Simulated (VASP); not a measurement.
VASP 6.6.1 run: H$_{4}$C

INCAR

```
PREC = Accurate
LASPH = .TRUE.
ISYM = -1
EDIFF = 1E-7
GGA = PE
NSW = 0
ENCUT = 520
ISIF = 2
LCHARG = .FALSE.
LREAL = .FALSE.
NELM = 60
LWAVE = .FALSE.
IBRION = -1
ISMEAR = -1
NBANDS = 12
SIGMA = 0.02
```

KPOINTS

```
KPOINTS created by Atomic Simulation Environment
0
Gamma
3 3 3
0 0 0
```

POSCAR

```
H  C
 1.0000000000000000
    -2.2526877391000002    2.3013457942000000    2.2526877391000002
     2.2526877391000002   -2.3013457942000000    2.2526877391000002
     2.2526877391000002    2.3013457942000000   -2.2526877391000002
 H   C
   4   1
Cartesian
  1.6239356645632876  1.6726513384167323 -1.6239356645632876
 -1.6239356645632876  1.6726513384167325  1.6239356645632876
  1.6239356645632876 -1.6726513384167325  1.6239356645632876
  0.6287520745367127  0.6286944557832674  0.6287520745367127
  0.0000000000000000  0.0000000000000000  0.0000000000000000
```

The recommended PBE PAW datasets give the neutral cell 8 valence electrons.

Command

```
mpirun -np 1 vasp_std
```

OSZICAR

```
N       E                     dE             d eps       ncg     rms          rms(c)
DAV:   1     0.847042415145E+00    0.84704E+00   -0.32763E+03   648   0.535E+02
DAV:   2    -0.258106104902E+02   -0.26658E+02   -0.25280E+02   768   0.102E+02
DAV:   3    -0.271902612086E+02   -0.13797E+01   -0.13776E+01   820   0.220E+01
DAV:   4    -0.272005739067E+02   -0.10313E-01   -0.10312E-01   740   0.228E+00
DAV:   5    -0.272006498675E+02   -0.75961E-04   -0.75959E-04   892   0.181E-01    0.877E+00
DAV:   6    -0.244143216250E+02    0.27863E+01   -0.74521E+00   724   0.114E+01    0.433E+00
DAV:   7    -0.240870823908E+02    0.32724E+00   -0.83254E-01   800   0.445E+00    0.227E+00
DAV:   8    -0.240274097639E+02    0.59673E-01   -0.10256E-01   756   0.182E+00    0.236E-01
DAV:   9    -0.240287615742E+02   -0.13518E-02   -0.29466E-03   732   0.297E-01    0.131E-01
DAV:  10    -0.240299514246E+02   -0.11899E-02   -0.90014E-04   668   0.209E-01    0.258E-02
DAV:  11    -0.240299710937E+02   -0.19669E-04   -0.52028E-05   800   0.463E-02    0.773E-03
DAV:  12    -0.240299755323E+02   -0.44387E-05   -0.46616E-06   708   0.149E-02    0.163E-03
DAV:  13    -0.240299754992E+02    0.33097E-07   -0.18405E-07   788   0.252E-03
   1 F= -.24029975E+02 E0= -.24029975E+02  d E =-.267207E-10
```

Standard output (part)

```
POSCAR found type information on POSCAR H C
 POSCAR found :  2 types and       5 ions
 LDA part: xc-table for (Slater+PW92), standard interpolation
 POSCAR, INCAR and KPOINTS ok, starting setup
 WAVECAR not read
 entering main loop
```

From OUTCAR

```
k-points           NKPTS =     27   k-points in BZ     NKDIM =     27   number of bands    NBANDS=     12

   NELECT =       8.0000    total number of electrons

   dimension x,y,z NGX =    30 NGY =   30 NGZ =   30
   dimension x,y,z NGXF=    60 NGYF=   60 NGZF=   60

  energy-cutoff  :      520.00
  volume of cell :       46.71
      direct lattice vectors                 reciprocal lattice vectors
    -2.252687739  2.301345794  2.252687739     0.000000000  0.217264177  0.221957083
     2.252687739 -2.301345794  2.252687739     0.221957083  0.000000000  0.221957083
     2.252687739  2.301345794 -2.252687739     0.221957083  0.217264177  0.000000000

 k-points in reciprocal lattice and weights: KPOINTS created by Atomic Simulation Env
   0.00000000  0.00000000  0.00000000       0.037
   0.33333333  0.00000000 -0.00000000       0.037
  -0.33333333 -0.00000000  0.00000000       0.037
   0.00000000  0.33333333  0.00000000       0.037
   0.33333333  0.33333333  0.00000000       0.037
  -0.33333333  0.33333333  0.00000000       0.037
   0.00000000 -0.33333333  0.00000000       0.037
   0.33333333 -0.33333333 -0.00000000       0.037
   ...

 E-fermi :  -5.6075

 k-point     1 :       0.0000    0.0000    0.0000
  band No.  band energies     occupation
      1     -14.7651      2.00000
      2      -6.0708      2.00000
      3      -6.0708      2.00000
      4      -6.0600      2.00000
      5       1.8521      0.00000
      6       6.4572      0.00000
      7       6.4572      0.00000
      8       6.6081      0.00000
      9      11.4287      0.00000
     10      11.7393      0.00000
     11      12.0523      0.00000
     12      12.2364      0.00000

 k-point     2 :       0.3333    0.0000   -0.0000
  band No.  band energies     occupation
      1     -14.4237      2.00000
      2      -7.1391      2.00000
      3      -6.4140      2.00000
      4      -6.0847      2.00000
      5       3.3525      0.00000
      6       5.3982      0.00000
      7       5.8104      0.00000
      8       8.9896      0.00000
      9      10.0486      0.00000
     10      10.5334      0.00000
     11      12.9568      0.00000
     12      14.2406      0.00000

 k-point     3 :      -0.3333   -0.0000    0.0000
  band No.  band energies     occupation
      1     -14.4237      2.00000
      2      -7.1391      2.00000
      3      -6.4140      2.00000
      4      -6.0847      2.00000
      5       3.3525      0.00000
      6       5.3982      0.00000
      7       5.8104      0.00000
      8       8.9896      0.00000
      9      10.0486      0.00000
     10      10.5334      0.00000
     11      12.9568      0.00000
     12      14.2406      0.00000

 k-point     4 :       0.0000    0.3333    0.0000
  band No.  band energies     occupation
      1     -14.4170      2.00000
      2      -7.1305      2.00000
      3      -6.4272      2.00000
      4      -6.1043      2.00000
      5       3.3616      0.00000
      6       5.2524      0.00000
      7       5.8484      0.00000
      8       8.9337      0.00000
      9      10.2772      0.00000
     10      10.4780      0.00000
     11      13.0750      0.00000
     12      14.4819      0.00000

 ...

  Total        0.5106324      0.5111228      0.5106367      0.0000583      0.0000231     -0.0000199
  in kB       17.5135853     17.5304044     17.5137332      0.0020000      0.0007924     -0.0006809
  external PRESSURE =      17.5192410 kB  Pullay stress =       0.0000000 kB

 POSITION                                       TOTAL-FORCE (eV/Angst)
 -----------------------------------------------------------------------------------
      1.62394      1.67265     -1.62394        -0.114508     -0.113256      0.114511
     -1.62394      1.67265      1.62394         0.114490     -0.113236     -0.114487
      1.62394      2.93004      1.62394        -0.114475      0.113223     -0.114474
      0.62875      0.62869      0.62875         0.114512      0.113257      0.114513
      0.00000      0.00000      0.00000        -0.000019      0.000013     -0.000063
 -----------------------------------------------------------------------------------
    total drift:                               -0.000020      0.000012     -0.000065

  FREE ENERGIE OF THE ION-ELECTRON SYSTEM (eV)
  ---------------------------------------------------
  free  energy   TOTEN  =       -24.0299754992 eV

  energy  without entropy=      -24.0299754992  energy(sigma->0) =      -24.02997550
```

It converged. Results: gap between bands v and c on the k mesh 7.91 eV; least direct gap on the k mesh 7.91 eV; pressure 1.8 GPa; largest force 0.20 eV/Å. Band v is the last that the valence electrons fill when counted band by band, and c is the next.

On sound settings PBE gives a gap of 7.91 eV on its mesh and a pressure of 1.7 GPa for the intended cell.

The run took about 11 s on one core of a shared host (Intel Xeon Platinum 8488C) and held 0.16 GiB at most.
